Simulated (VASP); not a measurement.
Write the native input for VASP 6.6.1 that does the following.

```yaml
Task: single point
Functional: PBEsol
Potentials_or_basis: VASP PAW PBE potentials, release 64 (Li_sv, Pb_d)
Cutoff: 520 eV
k_mesh: 14 × 14 × 14
Occupations: fermi-dirac, width 0.1 eV
Spin: no spin polarisation
Dipole_correction: no
Further_INCAR_settings: ALGO = Normal; EDIFF = 1e-06; NBANDS = 16
```

The structure of LiPb lies in POSCAR:

```
LiPb
1.0
    3.3503147482      0.0000000000      0.0000000000
    0.0000000000      3.3503147482      0.0000000000
    0.0000000000      0.0000000000      3.3503147482
Li Pb
1 1
Direct
    0.5000000000      0.5000000000      0.5000000000
    0.0000000000      0.0000000000      0.0000000000
```

The input as run:

INCAR

```
SYSTEM = LiPb
PREC     = Accurate       ! precision mode
ENCUT    = 520            ! plane-wave cutoff, eV
EDIFF    = 1E-6           ! SCF threshold, eV
ISMEAR   = -1             ! smearing method
SIGMA    = 0.1            ! smearing width, eV
LREAL    = .FALSE.        ! projectors in reciprocal space
LASPH    = .TRUE.         ! aspherical terms in the spheres
NELM     = 100            ! most SCF steps
ALGO     = Normal         ! electronic algorithm
ISIF     = 2              ! what is computed and relaxed
LWAVE    = .FALSE.        ! write WAVECAR
LCHARG   = .FALSE.        ! write CHGCAR
GGA      = PS             ! functional
NBANDS   = 16             ! bands
```

KPOINTS

```
Automatic mesh
0
G
  14 14 14
  0 0 0
```

Potentials or basis: VASP PAW PBE potentials, release 64 (Li_sv, Pb_d).

The run is started by

```console
$ cat potpaw_PBE.64/Li_sv/POTCAR potpaw_PBE.64/Pb_d/POTCAR > POTCAR
$ mpirun -np 1 vasp_std > vasp.out
```

It took 34 s on 1 thread of AMD EPYC 9R45 96-Core Processor (Zen 5) (shared host), peak memory 0.18 GiB.
